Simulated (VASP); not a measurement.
**MoSeS: which input changes matter**

Aim: change the input of a sound run on MoSeS piece by piece and see what each change does. All runs use LDA. The start is a computed cell from the Materials Project.

Calculated with VASP 6.6.1; LDA; plane waves and PAW (Mo_sv, Se, S).

Most raw output is cut from this account.

## Step 1: Starting point

It takes space group P-3m1 (No. 164, trigonal). Conventional cell: a = 3.253 Å, b = 3.253 Å, c = 13.617 Å, α = 90.00°, β = 90.00°, γ = 120.00°. Mo has 3 S at 2.41 Å and 3 Se at 2.53 Å nearest. Nearest to Se lie 3 Mo at 2.53 Å. Nearest to S lie 3 Mo at 2.41 Å. Farther neighbours and most contacts between anions are not listed.

## Step 2: Reference run

A single point writes out density, ELF and potential. LDA, the lowest rung, knows the local density alone.

Contents of INCAR:

```
SYSTEM = MoSeS
PREC = Accurate
ENCUT = 400
EDIFF = 1E-06
NELM = 100
ISMEAR = -1
SIGMA = 0.05
LREAL = .FALSE.
ALGO = Normal
GGA = CA
NBANDS = 32
LASPH = .TRUE.
LORBIT = 11
LWAVE = .FALSE.
LCHARG = .TRUE.
ISIF = 2
LELF = .TRUE.
LVHAR = .TRUE.
```

Contents of POSCAR:

```
MoSeS
1.0
    3.2525112014      0.0000000000      0.0000000000
   -1.6262556007      2.8167573265      0.0000000000
    0.0000000000      0.0000000000     13.6172703700
Mo Se S
2 2 2
Direct
    0.0000000000      0.0000000000      0.2591477500
    0.0000000000      0.0000000000      0.7408522500
    0.6666666700      0.3333333300      0.8648875500
    0.3333333300      0.6666666700      0.1351124500
    0.3333333300      0.6666666700      0.3705878000
    0.6666666700      0.3333333300      0.6294122000
```

Contents of KPOINTS:

```
Automatic mesh
0
Gamma
9 9 2
0 0 0
```

Potentials, in the order of the species: Mo_sv, Se and S (LDA family, release 64).

Started as:

```console
$ mpirun -np 4 vasp_std
```

Elapsed: 21 s, on 4 MPI ranks of AMD EPYC 9R14 (Zen 4), shared host; peak memory 0.5 GiB; 69 s of CPU time.

The gap is read on the k-mesh alone, so it is an upper bound where the band edges lie off the mesh. At this level the cell is under a tension of 5.3 GPa, so at these settings it is away from equilibrium.

This step gave:

```
electronic steps               : 14
electrons                      : 52
bands                          : 32
irreducible k points           : 24
symmetry operations            : 12
free energy (TOTEN)            : -46.87 eV
Fermi energy                   : 6.207 eV
pressure                       : -5.253 GPa
metallic                       : no
valence top at k               : 0, 0, 0
conduction bottom at k         : 0.3333, 0.3333, 0
least direct gap at k          : 0.3333, 0.3333, 0.5
gap on the k-mesh              : 1.012 eV
least direct gap on the k-mesh : 1.536 eV
```

Force by atom:

```tsv
atom	x (eV/Å)	y (eV/Å)	z (eV/Å)	size
Mo1	0.000	0.000	0.062	0.062
Mo2	0.000	0.000	-0.062	0.062
Se3	0.000	0.000	-0.280	0.280
Se4	0.000	0.000	0.280	0.280
S5	0.000	0.000	-0.327	0.327
S6	0.000	0.000	0.327	0.327
```

Valence density in the ac plane at fractional y = 0.333, with atoms of Se and S within 0.2 Å of it. It is the smooth field of the valence electrons, not physical close to the nuclei.

Ten even steps from '_' (0.0 e/Å³) to '@' (1.1 e/Å³), each cell a mean:
```
__________________............____
..________....::--==++****++==--::
--........::--++####==::::++##**==
--::....::::==**##**::____==####++
--::::::::----==++**********++++==
--==++++++==----::::::::::::::::--
==++****++==----------------------
----::::::----++**##%%%%%%%%##**==
--::......::==##@@@@**::--##@@%%**
::....__....::==##@@@@%%%%@@%%**==
____________....::--========--::..
__________________________________
__________________________________
....::::........________________..
----======--::::....________....::
--==++**++==--::......____......::
--==++++++==--::..............::::
==++####**==--::::............::--
--==++++++==--::..............::::
--==++++====--::..............::::
--==++++++==--::......____......::
::--------::::....__________......
............______________________
__________________________________
```
Columns run along a (3.3 Å), rows up along c (13.6 Å). Atoms in or near the plane, at fractional coordinates: Se at (0.67, 0.86), S at (0.67, 0.63).

Electrostatic potential energy in the ac plane at fractional y = 0.333, with atoms of Se and S within 0.2 Å of it. With pseudopotentials it is smooth inside the atoms' cores, unlike the true potential.

Values in eV, 24 rows by 14 columns, each cell a mean:
```
  4   4   4   4   4   4   3   3   3   2   2   3   3   4
  2   3   3   3   2   1  -2  -8 -16 -20 -18 -12  -5  -1
 -2   1   2   2   0  -7 -25 -45 -49 -45 -47 -49 -36 -14
 -3   0   1   1  -1  -8 -28 -48 -50 -44 -47 -51 -40 -17
 -3  -3  -3  -3  -2  -3  -7 -15 -23 -28 -26 -19 -10  -5
 -9 -14 -17 -16 -11  -5  -2  -1  -1  -1  -1  -1  -2  -4
-10 -15 -18 -17 -12  -5  -2  -1  -1  -1  -1  -1  -2  -4
 -3  -3  -3  -3  -2  -3  -7 -16 -28 -34 -32 -23 -11  -4
 -2   1   2   2   0  -6 -26 -50 -54 -54 -54 -54 -40 -12
  0   3   3   3   2  -2 -13 -34 -47 -50 -49 -42 -24  -6
  4   4   5   4   4   3   1  -1  -4  -6  -5  -2   0   2
  5   5   5   5   5   5   5   5   4   4   4   4   5   5
  5   5   5   5   5   5   5   5   5   5   5   5   5   5
  3   2   1   1   2   3   4   4   4   4   4   4   4   3
 -1  -3  -5  -4  -3   0   2   3   4   4   4   3   2   1
 -3  -5  -6  -6  -4  -1   1   2   3   3   3   3   2   0
 -5  -8  -9  -9  -6  -2   0   1   2   3   3   2   1  -1
-11 -18 -21 -20 -14  -6  -2   0   2   2   2   1  -1  -4
 -6 -10 -12 -11  -7  -3  -1   1   2   3   2   1   0  -2
 -3  -5  -6  -6  -4  -2   0   2   3   3   3   2   1  -1
 -4  -8 -11 -11  -7  -2   0   1   2   3   3   2   1  -1
 -1  -3  -4  -4  -2   0   1   2   3   3   3   3   2   1
  3   2   2   2   2   3   3   4   4   4   4   4   4   3
  4   4   4   4   4   4   4   4   4   4   4   4   4   4
```
Columns run along a (3.3 Å; values clipped at the 3rd and 97th percentile), rows up along c (13.6 Å). Atoms in or near the plane, at fractional coordinates: Se at (0.67, 0.86), S at (0.67, 0.63).

ELF in the ac plane at fractional y = 0.333, with atoms of Se and S within 0.2 Å of it. It is the smooth field of the valence electrons, not physical close to the nuclei.

Ten even steps from '_' (0.02) to '@' (0.93), each cell a mean:
```
..__________..--++**######**++==::
++::____..--**%%@@@@@@@@@@@@@@@@%%
##==....::++%%@@@@@@%%##%%%%@@@@%%
##==::::--++##%%%%%%**++++##%%%%%%
==::......--++**################**
::::::::::::::::::------------::::
::::----::::::::--------------::::
==::......::++##%%%%########%%##**
##==::..::++##%%%%##++----**%%%%%%
**--..__..==##%%@@@@%%%%%%@@@@@@%%
==..______::++##%%@@@@@@@@@@@@%%**
______________..::--==++====--::..
..::::::::....____________________
++**######**==--..____________..--
##%%%%%%%%##**==::..________..--++
**##%%%%%%##**==--..________..--++
------==----::::::::::......::::::
::::::--::::..::::----==----::::::
::::------::::::::::::::::::::::::
++**######**++==--..........::--==
##%%%%%%%%%%##++--..________::==**
##%%%%%%%%##**==::..________..--++
==++******++--::..____________..::
______..__________________________
```
Columns run along a (3.3 Å), rows up along c (13.6 Å). Atoms in or near the plane, at fractional coordinates: Se at (0.67, 0.86), S at (0.67, 0.63).

The pressure is -5.25 GPa and the largest force 0.327 eV/Å, so the cell is not at a minimum at these settings.

## Step 3: A single point (LDA), changed input

A single point gives energy, forces and stress at these settings. Some settings are moved from the usual, to see what they do.

INCAR, as its differences from that of step 2:

```diff
@@ -14,5 +14,5 @@
 LWAVE = .FALSE.
-LCHARG = .TRUE.
+LCHARG = .FALSE.
+KPAR = 4
 ISIF = 2
-LELF = .TRUE.
-LVHAR = .TRUE.
+ISYM = 0
```

POSCAR is that of step 2.

KPOINTS is that of step 2.

Started as:

```console
$ mpirun -np 4 vasp_std
```

Run time: 58 s. Hardware: 4 MPI ranks; peak memory 1.2 GiB; 3.4 min of CPU time.

ISYM = 0 switches symmetry off, which costs time and should not change a single point.

This step gave:

```
irreducible k points : 82
pressure             : -5.250 GPa
```

Force by atom:

```tsv
atom	x (eV/Å)	y (eV/Å)	z (eV/Å)	size
Mo1	0.000	0.000	0.063	0.063
Mo2	0.000	0.000	-0.063	0.063
Se3	0.000	0.000	-0.281	0.281
Se4	0.000	0.000	0.280	0.280
S5	0.000	0.000	-0.327	0.327
S6	0.000	0.000	0.327	0.327
```

Energy and pressure equal those of the reference run, within 0.01 meV an atom and 0.01 GPa.

## Step 4: Total energy, forces and stress (LDA), changed input

This step: LDA, spin-polarised from a default ferromagnetic start; plane waves and PAW (Mo_sv, Se, S) (VASP 6.6.1).

This run is made with a changed input; what comes of it follows.

INCAR, as its differences from that of step 3:

```diff
@@ -4,3 +4,3 @@
 EDIFF = 1E-06
-NELM = 100
+NELM = 72
 ISMEAR = -1
@@ -17,2 +17,3 @@
 ISIF = 2
-ISYM = 0
+ISPIN = 2
+NUPDOWN = 60
```

POSCAR is that of step 3.

KPOINTS is that of step 3.

Started as:

```console
$ mpirun -np 4 vasp_std
```

Wall time 4.6 min (4 MPI ranks).

The run was cut off at its time limit.

The fault in the input: moment fixed beyond the electrons at hand (ISPIN = 2 and NUPDOWN = 60). NUPDOWN must fit the electron count.

## Step 5: A single point (LDA), changed input, try 2

This step: LDA; plane waves and PAW (Mo_sv, Se, S) (VASP 6.6.1).

Contents of INCAR:

```
SYSTEM = MoSeS
PREC = Accurate
ENCUT = 200
EDIFF = 1E-06
NELM = 100
ISMEAR = -1
SIGMA = 0.05
LREAL = .FALSE.
ALGO = Normal
GGA = CA
NBANDS = 30
LASPH = .TRUE.
LORBIT = 11
LWAVE = .FALSE.
LCHARG = .FALSE.
KPAR = 4
ISIF = 2
LMAXMIX = 4
```

POSCAR is that of step 4.

KPOINTS is that of step 4.

Started as:

```console
$ mpirun -np 4 vasp_std
```

Elapsed: 6.4 s, on 4 MPI ranks; peak memory 0.45 GiB.

The run converged; its settings lie outside those of the reference runs, so its numbers are set aside.

Against the sound run on this cell (reference run) the energy at zero smearing moves by +102.4 meV an atom and the pressure by -19.60 GPa.

Settings moved from the usual: LMAXMIX = 4, ENCUT = 200 and NBANDS = 30.

The cutoff falls from 400 to 200 eV, which shrinks the basis; the stress suffers most (Pulay stress), and PAW energies need not rise evenly as the basis shrinks. LMAXMIX acts on the way to self-consistency or on speed; a fully converged result doesn't depend on them, though slow mixing can meet EDIFF with the stress still off.

## Step 6: Relaxing cell and atoms (LDA), changed input

Properties are meant for the cell that this level of theory prefers, so cell and atoms are relaxed first (ISIF = 3) until forces and stress are small; EDIFFG sets the threshold. Some settings are moved from the usual, to see what they do.

Contents of INCAR:

```
SYSTEM = MoSeS
PREC = Accurate
ENCUT = 400
EDIFF = 1E-06
NELM = 100
ISMEAR = -1
SIGMA = 0.05
LREAL = .FALSE.
ALGO = Normal
GGA = CA
NBANDS = 32
LASPH = .TRUE.
LORBIT = 11
LWAVE = .FALSE.
LCHARG = .FALSE.
KPAR = 4
IBRION = 2
NSW = 60
ISIF = 3
EDIFFG = -0.01
KSPACING = 0.3
NELECT = 51
```

POSCAR is that of step 5.

Started as:

```console
$ mpirun -np 4 vasp_std
```

It took 4 min on 4 MPI ranks; peak memory 0.83 GiB; 14 min of CPU time.

The run converged; its settings lie outside those of the reference runs, so its numbers are set aside.

Settings moved from the usual: KSPACING = 0.3 and NELECT = 51.0.

NELECT differs from the neutral count, so the cell is charged against a uniform background: another system, not a numerical setting. The mesh holds 20 irreducible points against 24.

## Step 7: Full relaxation (LDA), changed input

Contents of INCAR:

```
SYSTEM = MoSeS
PREC = Accurate
ENCUT = 400
EDIFF = 1E-06
NELM = 88
ISMEAR = -1
SIGMA = 0.05
LREAL = .FALSE.
ALGO = Normal
GGA = QQ
NBANDS = 32
LASPH = .TRUE.
LORBIT = 11
LWAVE = .FALSE.
LCHARG = .FALSE.
KPAR = 4
IBRION = 2
NSW = 30
ISIF = 3
EDIFFG = -0.01
```

POSCAR is that of step 6.

KPOINTS is that of step 5.

Started as:

```console
$ mpirun -np 4 vasp_std
```

It took 3.8 s on 4 MPI ranks.

The input was rejected at the start.

VASP's message: “Error: One of the selected functionals does not exist.”. No number of this run is used.

The fault in the input: unknown functional word (GGA = "QQ"). Use a GGA word that VASP lists.

## Step 8: A single point (LDA), changed input, try 3

Contents of INCAR:

```
SYSTEM = MoSeS
PREC = Accurate
ENCUT = 400
EDIFF = 1E-06
NELM = 100
ISMEAR = -1
SIGMA = 0.05
LREAL = .FALSE.
ALGO = Normal
GGA = CA
NBANDS = 32
LASPH = .TRUE.
LORBIT = 11
LWAVE = .FALSE.
LCHARG = .FALSE.
KPAR = 4
ISIF = 2
ISYM = 3
```

POSCAR is that of step 7.

KPOINTS is that of step 7.

Started as:

```console
$ mpirun -np 4 vasp_std
```

Elapsed: 8.6 s, on 4 MPI ranks.

The run ended with an error.

VASP's message: “internal error in CHECK_FULL_KPOINTS: KPOINTS_FULL not properly initialised”. No number of this run is used.

ISYM = 3 is meant for hybrids and fails here together with this job; the default ISYM avoids it.

## Step 9: Full relaxation (LDA)

Properties are meant for the cell that this level of theory prefers, so cell and atoms are relaxed first (ISIF = 3) until forces and stress are small; EDIFFG sets the threshold.

INCAR, as its differences from that of step 8:

```diff
@@ -16,3 +16,5 @@
 KPAR = 4
-ISIF = 2
-ISYM = 3
+IBRION = 2
+NSW = 60
+ISIF = 3
+EDIFFG = -0.01
```

POSCAR is that of step 8.

KPOINTS is that of step 8.

Started as:

```console
$ mpirun -np 4 vasp_std
```

Wall time 6.4 min (4 MPI ranks); peak memory 0.82 GiB; 23 min of CPU time.

The bonds form layers, held to each other by dispersion, which LDA lacks; its overbinding stands in for it by accident. After so large a change of volume the plane waves of the start cell no longer fit, so the final stress carries a basis-set error. The run keeps the 12 symmetry operations of its start, so it cannot find a distortion of lower symmetry.

The steps of the relaxation (22 of 46):

```tsv
step	energy less that of the first step (eV)	largest force (eV/Å)	pressure (GPa)	volume (Å³)
1	0.0000	0.3273	-5.25	124.76
3	-0.0836	0.3386	-0.18	120.25
5	-0.1013	0.0975	-0.12	119.04
7	-0.1042	0.0806	-0.16	118.76
10	-0.1209	0.9052	-0.47	112.36
12	-0.1268	0.5953	-0.41	114.51
14	-0.1332	0.5280	-0.36	113.78
16	-0.1480	0.2656	0.00	110.89
18	-0.1486	0.2066	0.14	110.23
20	-0.1499	0.0894	-0.06	110.72
22	-0.1501	0.0353	-0.15	110.95
25	-0.1503	0.0398	0.08	110.85
27	-0.1509	0.0317	0.09	110.87
29	-0.1518	0.0481	0.15	110.96
31	-0.1521	0.0415	0.14	111.02
33	-0.1531	0.0227	0.01	111.29
35	-0.1534	0.0475	-0.13	111.56
37	-0.1536	0.0327	0.05	111.47
40	-0.1538	0.0392	-0.15	111.50
42	-0.1541	0.0282	-0.15	111.33
44	-0.1544	0.0216	-0.02	110.96
46	-0.1545	0.0043	-0.01	110.83
```

```tsv
conventional cell, symmetrised	before	after	change
a (Å)	3.253	3.190	-1.9 %
b (Å)	3.253	3.190	-1.9 %
c (Å)	13.617	12.573	-7.7 %
volume (Å³/atom)	20.79	18.47	-11.2 %
```

The atoms that moved most (Å, as changes of fractional coordinates times the final cell):

```tsv
atom	dx	dy	dz	length
S6	0.000	0.000	-0.193	0.193
S5	0.000	0.000	0.193	0.193
Mo2	0.000	0.000	-0.077	0.077
Mo1	0.000	0.000	0.077	0.077
Se3	0.000	0.000	0.057	0.057
Se4	0.000	0.000	-0.057	0.057
```

The relaxed structure:

```
Mo Se S
1.0
     3.19041    0.00000    0.00000
    -1.59520    2.76297    0.00000
     0.00000    0.00000   12.57254
Mo Se S
2 2 2
Direct
  0.00000 0.00000 0.26529
  0.00000 0.00000 0.73471
  0.66667 0.33333 0.86944
  0.33333 0.66667 0.13056
  0.33333 0.66667 0.38592
  0.66667 0.33333 0.61408
```

This step gave:

| Quantity | Value |
| --- | --- |
| irreducible k points | 24 |
| free energy (TOTEN) | -47.02 eV |
| Fermi energy | 7.759 eV |
| pressure | -0.01213 GPa |
| conduction bottom at k | 0.2222, 0.1111, 0 |
| SCF cycles over all ionic steps | 321 |
| gap on the k-mesh | 0.6172 eV |
| least direct gap on the k-mesh | 1.692 eV |

It ends with a largest force of 0.004 eV/Å and a pressure of -0.01 GPa.

## Step 10: The runs together

| changed | job | ended | energy (meV/atom) | pressure (GPa) | volume (%) |
| --- | --- | --- | --- | --- | --- |
| ISYM = 0 | single point | converged | -0.00 | +0.00 | - |
| ISPIN = 2, NUPDOWN = 60 | single point | timeout | - | - | - |
| LMAXMIX = 4, ENCUT = 200, NBANDS = 30 | single point | converged | +102.38 | -19.60 | - |
| KSPACING = 0.3, NELECT = 51.0 | relaxation | converged, with a warning or advice | - | - | -24.2 |
| GGA = QQ | relaxation | refused | - | - | - |
| ISYM = 3 | single point | crashed | - | - | - |

## Step 11: What came out

| Item | Value |
| --- | --- |
| ISYM = 0 (single point) | converged, -0.00 meV/atom |
| ISPIN = 2, NUPDOWN = 60 (single point) | timeout |
| LMAXMIX = 4, ENCUT = 200, NBANDS = 30 (single point) | converged, +102.38 meV/atom |
| KSPACING = 0.3, NELECT = 51.0 (relaxation) | converged, with a warning or advice, volume -24.2 % |
| GGA = QQ (relaxation) | refused |
| ISYM = 3 (single point) | crashed |

Changes that show themselves, by a stop, a warning or no convergence: ISPIN = 2, NUPDOWN = 60; KSPACING = 0.3, NELECT = 51.0; GGA = QQ; ISYM = 3 (where several settings stand together, the step names the one at fault, if it is known). Changes that converge quietly and move the result by over 10 meV an atom or 1 % in volume: LMAXMIX = 4, ENCUT = 200, NBANDS = 30. Changes with no effect beyond 1 meV an atom and 0.1 GPa here: ISYM = 0. Differences of single points are from the reference run, and of volumes from the sound relaxation. The bonds form layers, and without a dispersion term the spacing between them, and what depends on it, is unreliable.

[Lines on the potential files, build, host, timing and source positions are cut from VASP's logs without a mark.]

[Logs are printed without paths, hosts, clocks, repeated set-up lines and the standing remarks that a program may print on its own settings, such as how far it seeks lower states.]

[Hosts, paths, dates, database ids (printed as entryN), source tags and the programs' standing remarks are cut or masked in the printed files.]

[A measured line is paired with the nearest computed mode of its activity, which favours agreement.]

[In band tables of VASP the shares of atoms and orbitals are scaled to a sum of 1 inside the atoms' spheres.]
